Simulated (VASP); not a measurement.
# Lattice of Moissanite 6O SiC across functionals and dispersion corrections

How close do the usual functionals, with and without dispersion, come to the cell of Moissanite 6O SiC? The levels: LDA, PBE, r2SCAN, PBE + D3(BJ), r2SCAN + rVV10, rev-vdW-DF2, PBE + TS and SCAN. LASPH is on for some levels and off for others; the table marks which. The start is a cell from a database of measured crystal structures.

Main program and level: VASP 6.6.1; LDA; plane waves and PAW (Si, C), in the first sound run; inputs show where later runs differ.

This is a report of a sequence of runs, with most program output left out.

## Step 1: The starting structure

Before any relaxation, the start is as follows. It takes space group Cmc2_1 (No. 36, orthorhombic). Conventional cell: a = 3.078 Å, b = 5.335 Å, c = 15.122 Å, α = 90.00°, β = 90.00°, γ = 90.00°. Nearest to Si lie 4 C at 1.87 to 1.91 Å. Nearest to Si lie 4 C at 1.87 to 1.92 Å. C has 4 Si at 1.87 to 1.92 Å nearest. Nearest to C lie 4 Si at 1.87 to 1.92 Å. Nearest to C lie 4 Si at 1.87 to 1.91 Å. Farther neighbours are not listed.

Coordinates:

```xyz
12
Lattice="1.5389 -2.6675 0.0000 1.5389 2.6675 0.0000 0.0000 0.0000 15.1219" Properties=species:S:1:pos:R:3 pbc="T T T"
Si    1.5389    1.7750   12.9746
Si    1.5389   -1.7750    5.4136
Si    1.5389   -0.0037    7.9254
Si    1.5389    0.0037    0.3644
Si    1.5389   -1.7910   10.4529
Si    1.5389    1.7910    2.8919
C     1.5389    0.0213    9.8338
C     1.5389   -0.0213    2.2728
C     1.5389    1.8139   14.8452
C     1.5389   -1.8139    7.2842
C     1.5389   -1.7552   12.3516
C     1.5389    1.7552    4.7906
```

## Step 2: Relaxation with LDA

Properties are meant for the cell that this level of theory prefers, so cell and atoms are relaxed first (ISIF = 3) until forces and stress are small; EDIFFG sets the threshold. LDA, the lowest rung, knows the local density alone.

The input, INCAR:

```
SYSTEM = SiC
PREC = Accurate
ENCUT = 560
EDIFF = 1E-06
NELM = 100
ISMEAR = -1
SIGMA = 0.05
LREAL = .FALSE.
ALGO = Normal
GGA = CA
NBANDS = 36
LORBIT = 11
LWAVE = .FALSE.
LCHARG = .FALSE.
KPAR = 8
IBRION = 2
NSW = 60
ISIF = 3
EDIFFG = -0.01
```

The input, POSCAR:

```
SiC
1.0
    1.5389000000     -2.6675000000      0.0000000000
    1.5389000000      2.6675000000      0.0000000000
    0.0000000000      0.0000000000     15.1219000000
Si C
6 6
Direct
    0.1673000000      0.8327000000      0.8580000000
    0.8327000000      0.1673000000      0.3580000000
    0.5007000000      0.4993000000      0.5241000000
    0.4993000000      0.5007000000      0.0241000000
    0.8357000000      0.1643000000      0.6912400000
    0.1643000000      0.8357000000      0.1912400000
    0.4960000000      0.5040000000      0.6503000000
    0.5040000000      0.4960000000      0.1503000000
    0.1600000000      0.8400000000      0.9817000000
    0.8400000000      0.1600000000      0.4817000000
    0.8290000000      0.1710000000      0.8168000000
    0.1710000000      0.8290000000      0.3168000000
```

The input, KPOINTS:

```
Automatic mesh
0
Gamma
8 8 2
0 0 0
```

The projector-augmented-wave data sets are Si and C (PBE family, release 64).

Launch:

```bash
> mpirun -np 8 vasp_std
```

Elapsed: 3 min, on 8 MPI ranks of Intel Xeon Platinum 8375C at 2.90GHz (Ice Lake), shared host; peak memory 2.7 GiB.

The gap is read on the k-mesh alone, so it is an upper bound where the band edges lie off the mesh. The PAW data sets were made with PBE, though LDA sets exist; this is a small mismatch. The run keeps the 4 symmetry operations of its start, so it cannot find a distortion of lower symmetry.

The steps of the relaxation:

```tsv
step	energy less that of the first step (eV)	largest force (eV/Å)	pressure (GPa)	volume (Å³)
1	0.0000	0.7190	-2.70	124.15
2	-0.0035	0.7847	3.09	121.04
3	-0.0755	0.1520	0.04	122.54
4	-0.0755	0.1570	0.10	122.51
5	-0.0799	0.0648	0.15	122.48
6	-0.0799	0.0636	0.15	122.48
7	-0.0802	0.0446	-0.13	122.63
8	-0.0803	0.0335	-0.06	122.59
9	-0.0805	0.0351	-0.05	122.59
10	-0.0808	0.0455	-0.03	122.57
11	-0.0810	0.0226	0.00	122.56
12	-0.0811	0.0285	0.04	122.54
13	-0.0811	0.0237	0.01	122.56
14	-0.0812	0.0210	-0.03	122.58
15	-0.0812	0.0169	-0.01	122.57
16	-0.0813	0.0281	0.01	122.55
17	-0.0813	0.0209	0.02	122.55
18	-0.0814	0.0041	0.02	122.55
```

```tsv
cell as run	before	after	change
a (Å)	3.080	3.067	-0.4 %
b (Å)	3.080	3.067	-0.4 %
c (Å)	15.122	15.047	-0.5 %
γ (°)	120.04	120.00	-0.0 %
volume (Å³/atom)	10.35	10.21	-1.3 %
```

The atoms that moved most (Å, as changes of fractional coordinates times the final cell):

```tsv
atom	dx	dy	dz	length
C10	0.000	0.035	0.015	0.038
C9	0.000	-0.035	0.015	0.038
C11	0.000	-0.023	-0.009	0.024
C12	0.000	0.023	-0.009	0.024
C7	0.000	-0.021	-0.007	0.022
C8	0.000	0.021	-0.007	0.022
Si6	0.000	-0.012	0.000	0.012
Si5	0.000	0.012	0.000	0.012
```

Final coordinates:

```cif
data_structure
_symmetry_space_group_name_H-M 'P 1'
_symmetry_Int_Tables_number 1
_cell_length_a 3.0666
_cell_length_b 3.0666
_cell_length_c 15.0470
_cell_angle_alpha 90.000
_cell_angle_beta 90.000
_cell_angle_gamma 120.001
_cell_volume 122.55
loop_
_atom_site_label
_atom_site_type_symbol
_atom_site_fract_x
_atom_site_fract_y
_atom_site_fract_z
_atom_site_occupancy
Si1 Si 0.16659 0.83341 0.85771 1
Si2 Si 0.83341 0.16659 0.35771 1
Si3 Si 0.50002 0.49998 0.52448 1
Si4 Si 0.49998 0.50002 0.02448 1
Si5 Si 0.83336 0.16664 0.69122 1
Si6 Si 0.16664 0.83336 0.19122 1
C7 C 0.50000 0.50000 0.64983 1
C8 C 0.50000 0.50000 0.14983 1
C9 C 0.16661 0.83339 0.98269 1
C10 C 0.83339 0.16661 0.48269 1
C11 C 0.83325 0.16675 0.81621 1
C12 C 0.16675 0.83325 0.31621 1
```

This step gave:

| Quantity | Value |
| --- | --- |
| electrons | 48 |
| bands | 36 |
| irreducible k-points | 42 |
| symmetry operations | 4 |
| free energy (TOTEN) | -99.5364 eV |
| Fermi energy | 9.074 eV |
| pressure | 0.02398 GPa |
| metallic | no |
| valence top at k | 0, 0, 0 |
| conduction bottom at k | 0.5, 0.5, 0 |
| least direct gap at k | 0.5, 0, 0 |
| SCF cycles over all ionic steps | 97 |
| gap on the k-mesh | 1.969 eV |
| least direct gap on the k-mesh | 3.084 eV |

It ends with a largest force of 0.004 eV/Å and a pressure of 0.02 GPa. The volume lies -1.3 % from that of the database's start, which holds the thermal and zero-point expansion of its experiment.

## Step 3: Relaxation with PBE

This step: PBE; plane waves and PAW (Si, C) (VASP 6.6.1).

PBE, the usual starting point, adds the gradient of the density.

Edit INCAR of step 2 so:

```diff
@@ -9,3 +9,3 @@
 ALGO = Normal
-GGA = CA
+GGA = PE
 NBANDS = 36
```

POSCAR is that of step 2.

KPOINTS is that of step 2.

Launch:

```bash
> mpirun -np 8 vasp_std
```

Wall time 3.3 min (8 MPI ranks); peak memory 3.1 GiB.

Step by step:

```tsv
step	energy less that of the first step (eV)	largest force (eV/Å)	pressure (GPa)	volume (Å³)
1	0.0000	0.7273	3.25	124.15
2	-0.0032	0.7149	-3.12	127.96
3	-0.0789	0.1479	-0.21	126.05
4	-0.0834	0.0635	-0.03	125.94
5	-0.0834	0.0641	-0.03	125.94
6	-0.0837	0.0408	0.04	125.90
7	-0.0837	0.0345	0.03	125.91
8	-0.0840	0.0344	0.01	125.92
9	-0.0843	0.0407	-0.03	125.94
10	-0.0845	0.0219	0.00	125.92
11	-0.0846	0.0303	0.02	125.91
12	-0.0847	0.0170	0.00	125.92
13	-0.0847	0.0203	-0.01	125.93
14	-0.0847	0.0195	-0.01	125.93
15	-0.0848	0.0257	-0.01	125.93
16	-0.0848	0.0139	0.00	125.92
17	-0.0849	0.0067	0.01	125.91
```

```tsv
cell as run	before	after	change
a (Å)	3.080	3.094	+0.5 %
b (Å)	3.080	3.094	+0.5 %
c (Å)	15.122	15.183	+0.4 %
γ (°)	120.04	120.00	-0.0 %
volume (Å³/atom)	10.35	10.49	+1.4 %
```

The atoms that moved most (Å, as changes of fractional coordinates times the final cell):

```tsv
atom	dx	dy	dz	length
C10	0.000	0.035	0.015	0.038
C9	0.000	-0.035	0.015	0.038
C12	0.000	0.022	-0.009	0.024
C11	0.000	-0.022	-0.009	0.024
C7	0.000	-0.021	-0.007	0.023
C8	0.000	0.021	-0.007	0.023
Si6	0.000	-0.013	0.000	0.013
Si5	0.000	0.013	0.000	0.013
```

The relaxed structure:

```xyz
12
Lattice="1.5472 -2.6799 0.0000 1.5472 2.6799 0.0000 0.0000 0.0000 15.1833" Properties=species:S:1:pos:R:3 pbc="T T T"
Si    1.5472    1.7872   13.0228
Si    1.5472   -1.7872    5.4312
Si    1.5472   -0.0006    7.9633
Si    1.5472    0.0006    0.3716
Si    1.5472   -1.7866   10.4950
Si    1.5472    1.7866    2.9034
C     1.5472    0.0001    9.8666
C     1.5472   -0.0001    2.2750
C     1.5472    1.7872   14.9205
C     1.5472   -1.7872    7.3288
C     1.5472   -1.7857   12.3928
C     1.5472    1.7857    4.8012
```

Numbers from this step:

```
free energy (TOTEN)             : -90.3711 eV
Fermi energy                    : 9 eV
pressure                        : 0.01260 GPa
conduction bottom at k          : 0.5, 0, 0
SCF cycles over all ionic steps : 91
gap on the k-mesh               : 2.028 eV
least direct gap on the k-mesh  : 3.124 eV
```

It ends at 10.49 Å³/atom, +1.4 % from the start, with 0.01 GPa left.

## Step 4: Relaxation with r2SCAN

This step: r2SCAN; plane waves and PAW (Si, C) (VASP 6.6.1).

r2SCAN adds the kinetic-energy density, costs more than a GGA and is run with LASPH.

Edit INCAR of step 3 so:

```diff
@@ -9,3 +9,4 @@
 ALGO = Normal
-GGA = PE
+METAGGA = R2SCAN
+LASPH = .TRUE.
 NBANDS = 36
```

POSCAR is that of step 3.

KPOINTS is that of step 3.

Launch:

```bash
> mpirun -np 8 vasp_std
```

Wall time 9.4 min (8 MPI ranks); peak memory 3.1 GiB.

The PAW data sets were made with PBE, which is usual practice but a small mismatch for other functionals.

Relaxation path:

```tsv
step	energy less that of the first step (eV)	largest force (eV/Å)	pressure (GPa)	volume (Å³)
1	0.0000	0.7438	-0.41	124.15
2	-0.0021	0.8089	0.50	123.68
3	-0.0639	0.1643	-0.13	123.91
4	-0.0681	0.0677	0.14	123.76
5	-0.0682	0.0623	0.11	123.78
6	-0.0686	0.0433	-0.07	123.88
7	-0.0686	0.0358	-0.04	123.86
8	-0.0689	0.0348	-0.04	123.86
9	-0.0692	0.0361	-0.05	123.86
10	-0.0694	0.0227	0.02	123.83
11	-0.0695	0.0353	0.06	123.80
12	-0.0696	0.0190	-0.01	123.84
13	-0.0696	0.0169	-0.03	123.86
14	-0.0696	0.0250	-0.07	123.88
15	-0.0696	0.0200	-0.04	123.86
16	-0.0697	0.0196	-0.01	123.84
17	-0.0697	0.0240	0.03	123.82
18	-0.0698	0.0097	0.02	123.83
```

```tsv
cell as run	before	after	change
a (Å)	3.080	3.077	-0.1 %
b (Å)	3.080	3.077	-0.1 %
c (Å)	15.122	15.100	-0.1 %
γ (°)	120.04	120.01	-0.0 %
volume (Å³/atom)	10.35	10.32	-0.3 %
```

The atoms that moved most (Å, as changes of fractional coordinates times the final cell):

```tsv
atom	dx	dy	dz	length
C10	0.000	0.035	0.015	0.038
C9	0.000	-0.035	0.015	0.038
C12	0.000	0.021	-0.009	0.023
C11	0.000	-0.021	-0.009	0.023
C8	0.000	0.022	-0.007	0.023
C7	0.000	-0.022	-0.007	0.023
Si5	0.000	0.012	0.000	0.012
Si6	0.000	-0.012	0.000	0.012
```

The relaxed structure:

```
Si C
1.0
     1.53847   -2.66514    0.00000
     1.53847    2.66514    0.00000
     0.00000    0.00000   15.10003
Si C
6 6
Direct
  0.16630 0.83370 0.85771
  0.83370 0.16630 0.35771
  0.50013 0.49987 0.52447
  0.49987 0.50013 0.02447
  0.83338 0.16662 0.69123
  0.16662 0.83338 0.19123
  0.50009 0.49991 0.64984
  0.49991 0.50009 0.14984
  0.16650 0.83350 0.98266
  0.83350 0.16650 0.48266
  0.83303 0.16697 0.81622
  0.16697 0.83303 0.31622
```

It ends at 10.32 Å³/atom, -0.3 % from the start, with 0.02 GPa left.

## Step 5: Relaxation with PBE + D3(BJ)

This step: PBE with D3(BJ); plane waves and PAW (Si, C) (VASP 6.6.1).

A dispersion term adds the long-range attraction that semilocal functionals lack. D3 with Becke-Johnson damping keeps a finite attraction at short range.

Edit INCAR of step 4 so:

```diff
@@ -9,4 +9,4 @@
 ALGO = Normal
-METAGGA = R2SCAN
-LASPH = .TRUE.
+GGA = PE
+IVDW = 12
 NBANDS = 36
```

POSCAR is that of step 4.

KPOINTS is that of step 4.

Launch:

```bash
> mpirun -np 8 vasp_std
```

The job ended after 3.7 min (8 MPI ranks; peak memory 3.2 GiB; 30 min of CPU time).

Step by step:

```tsv
step	energy less that of the first step (eV)	largest force (eV/Å)	pressure (GPa)	volume (Å³)
1	0.0000	0.7266	-1.42	124.15
2	-0.0024	0.7883	1.55	122.51
3	-0.0665	0.1545	-0.09	123.31
4	-0.0710	0.0574	0.17	123.16
5	-0.0710	0.0564	0.16	123.16
6	-0.0713	0.0362	-0.11	123.31
7	-0.0714	0.0311	-0.04	123.28
8	-0.0716	0.0315	-0.05	123.28
9	-0.0719	0.0419	-0.06	123.29
10	-0.0721	0.0249	-0.02	123.26
11	-0.0721	0.0201	0.02	123.24
12	-0.0721	0.0442	0.09	123.20
13	-0.0722	0.0280	0.04	123.23
14	-0.0722	0.0232	0.02	123.24
15	-0.0723	0.0215	-0.02	123.26
16	-0.0723	0.0151	-0.01	123.26
17	-0.0724	0.0268	0.00	123.25
18	-0.0724	0.0212	0.01	123.25
19	-0.0725	0.0061	0.02	123.24
```

```tsv
cell as run	before	after	change
a (Å)	3.080	3.073	-0.2 %
b (Å)	3.080	3.073	-0.2 %
c (Å)	15.122	15.075	-0.3 %
γ (°)	120.04	120.01	-0.0 %
volume (Å³/atom)	10.35	10.27	-0.7 %
```

The atoms that moved most (Å, as changes of fractional coordinates times the final cell):

```tsv
atom	dx	dy	dz	length
C10	0.000	0.035	0.015	0.038
C9	0.000	-0.035	0.015	0.038
C12	0.000	0.022	-0.009	0.024
C11	0.000	-0.022	-0.009	0.024
C8	0.000	0.021	-0.007	0.023
C7	0.000	-0.021	-0.007	0.023
Si6	0.000	-0.013	0.000	0.013
Si5	0.000	0.013	0.000	0.013
```

Final coordinates:

```cif
data_structure
_symmetry_space_group_name_H-M 'P 1'
_symmetry_Int_Tables_number 1
_cell_length_a 3.0726
_cell_length_b 3.0726
_cell_length_c 15.0748
_cell_angle_alpha 90.000
_cell_angle_beta 90.000
_cell_angle_gamma 120.007
_cell_volume 123.24
loop_
_atom_site_label
_atom_site_type_symbol
_atom_site_fract_x
_atom_site_fract_y
_atom_site_fract_z
_atom_site_occupancy
Si1 Si 0.16641 0.83359 0.85770 1
Si2 Si 0.83359 0.16641 0.35770 1
Si3 Si 0.50010 0.49990 0.52449 1
Si4 Si 0.49990 0.50010 0.02449 1
Si5 Si 0.83333 0.16667 0.69122 1
Si6 Si 0.16667 0.83333 0.19122 1
C7 C 0.50003 0.49997 0.64983 1
C8 C 0.49997 0.50003 0.14983 1
C9 C 0.16651 0.83349 0.98269 1
C10 C 0.83349 0.16651 0.48269 1
C11 C 0.83313 0.16687 0.81621 1
C12 C 0.16687 0.83313 0.31621 1
```

It ends at 10.27 Å³/atom, -0.7 % from the start, with 0.02 GPa left.

## Step 6: Relaxation with r2SCAN + rVV10

This step: r2SCAN with rVV10; plane waves and PAW (Si, C) (VASP 6.6.1).

LUSE_VDW switches on a nonlocal correlation term for dispersion.

Edit INCAR of step 5 so:

```diff
@@ -9,4 +9,8 @@
 ALGO = Normal
-GGA = PE
-IVDW = 12
+METAGGA = R2SCAN
+LUSE_VDW = .TRUE.
+IVDW_NL = 2
+BPARAM = 11.95
+CPARAM = 0.0093
+LASPH = .TRUE.
 NBANDS = 36
```

POSCAR is that of step 5.

KPOINTS is that of step 5.

Launch:

```bash
> mpirun -np 8 vasp_std
```

Run time: 30 min. Hardware: 8 MPI ranks; peak memory 5 GiB; 4 h of CPU time.

It ends at 10.29 Å³/atom, -0.5 % from the start, with 0.02 GPa left.

## Step 7: Relaxation with rev-vdW-DF2

This step: rev-vdW-DF2; plane waves and PAW (Si, C) (VASP 6.6.1).

rev-vdW-DF2 revises the exchange of vdW-DF2 for solids.

Edit INCAR of step 6 so:

```diff
@@ -9,7 +9,8 @@
 ALGO = Normal
-METAGGA = R2SCAN
+GGA = MK
+AGGAC = 0
 LUSE_VDW = .TRUE.
-IVDW_NL = 2
-BPARAM = 11.95
-CPARAM = 0.0093
+PARAM1 = 0.1234
+PARAM2 = 0.711357
+ZAB_VDW = -1.8867
 LASPH = .TRUE.
```

POSCAR is that of step 6.

KPOINTS is that of step 6.

Launch:

```bash
> mpirun -np 8 vasp_std
```

It took 26 min on 8 MPI ranks; peak memory 5.8 GiB; 3.3 h of CPU time.

It ends at 10.44 Å³/atom, +0.9 % from the start, with 0.02 GPa left.

## Step 8: Relaxation with PBE + TS

This step: PBE with TS; plane waves and PAW (Si, C) (VASP 6.6.1).

The Tkatchenko-Scheffler scheme scales free-atom polarisabilities by Hirshfeld volumes.

Edit INCAR of step 7 so:

```diff
@@ -9,9 +9,4 @@
 ALGO = Normal
-GGA = MK
-AGGAC = 0
-LUSE_VDW = .TRUE.
-PARAM1 = 0.1234
-PARAM2 = 0.711357
-ZAB_VDW = -1.8867
-LASPH = .TRUE.
+GGA = PE
+IVDW = 20
 NBANDS = 36
```

POSCAR is that of step 7.

KPOINTS is that of step 7.

Launch:

```bash
> mpirun -np 8 vasp_std
```

Run time: 5.9 min. Hardware: 8 MPI ranks; peak memory 3.1 GiB.

It ends at 10.34 Å³/atom, -0.1 % from the start, with 0.05 GPa left.

## Step 9: Relaxation with SCAN

This step: SCAN; plane waves and PAW (Si, C) (VASP 6.6.1).

SCAN adds the kinetic-energy density; it is numerically more delicate than r2SCAN.

Edit INCAR of step 8 so:

```diff
@@ -9,4 +9,4 @@
 ALGO = Normal
-GGA = PE
-IVDW = 20
+METAGGA = SCAN
+LASPH = .TRUE.
 NBANDS = 36
```

POSCAR is that of step 8.

KPOINTS is that of step 8.

Launch:

```bash
> mpirun -np 8 vasp_std
```

Run time: 11 min. Hardware: 8 MPI ranks; peak memory 3.2 GiB; 1.5 h of CPU time.

It ends at 10.30 Å³/atom, -0.5 % from the start, with 0.00 GPa left.

## Step 10: The cells as a table

This step: relaxed cells at several levels; plane waves and PAW (VASP 6.6.1).

This step runs nothing: it gathers the runs above.

Cost is the wall time of each run times its ranks; LASPH differs between rows, which moves results and costs too. Results by level, by row:

```tsv
level	volume (Å³/atom)	change from the start (%)	cost (core minutes)	LASPH
LDA	10.21	-1.3	24.3	off
PBE	10.49	1.4	26.4	off
r2SCAN	10.32	-0.3	74.8	on
PBE + D3(BJ)	10.27	-0.7	29.7	off
r2SCAN + rVV10	10.29	-0.5	243	on
rev-vdW-DF2	10.44	0.9	210	on
PBE + TS	10.34	-0.1	47.1	off
SCAN	10.3	-0.5	90.9	on
```

## Step 11: Results

```json
{
 "volume, LDA": "10.21 Å³/atom",
 "volume, PBE": "10.49 Å³/atom",
 "volume, r2SCAN": "10.32 Å³/atom",
 "volume, PBE + D3(BJ)": "10.27 Å³/atom",
 "volume, r2SCAN + rVV10": "10.29 Å³/atom",
 "volume, rev-vdW-DF2": "10.44 Å³/atom",
 "volume, PBE + TS": "10.34 Å³/atom",
 "volume, SCAN": "10.30 Å³/atom"
}
```

What this shows: For Moissanite 6O SiC the levels give volumes between 10.21 Å³/atom (LDA) and 10.49 Å³/atom (PBE), a spread of 2.7 %, while the cost of the finished runs spans a factor of 10. Against the volume of the start, a cell from experiment, PBE + TS comes nearest (-0.1 %) and PBE lies farthest (+1.4 %); thermal expansion is in that cell alone. Within 2 % of it: LDA, PBE, r2SCAN, PBE + D3(BJ), r2SCAN + rVV10, rev-vdW-DF2, PBE + TS and SCAN. The costs hold the number of ionic steps as well as the price of the functional. Within 0.02 Å all end in space group P6_3mc; the runs can't lower the symmetry of the start. LASPH is on for some levels and off for others, so differences between them are not the functional's alone. Each is a single relaxation on the plane waves of the start cell, so larger changes of volume carry a basis-set error that was not tested here. Zero-point and thermal expansion are not included.

[Lines on the potential files, build, host, timing and source positions are cut from VASP's logs without a mark.]

[Logs are printed without paths, hosts, clocks, repeated set-up lines and the standing remarks that a program may print on its own settings, such as how far it seeks lower states.]

[Hosts, paths, dates, database ids (printed as entryN), source tags and the programs' standing remarks are cut or masked in the printed files.]

[A measured line is paired with the nearest computed mode of its activity, which favours agreement.]

[In band tables of VASP the shares of atoms and orbitals are scaled to a sum of 1 inside the atoms' spheres.]
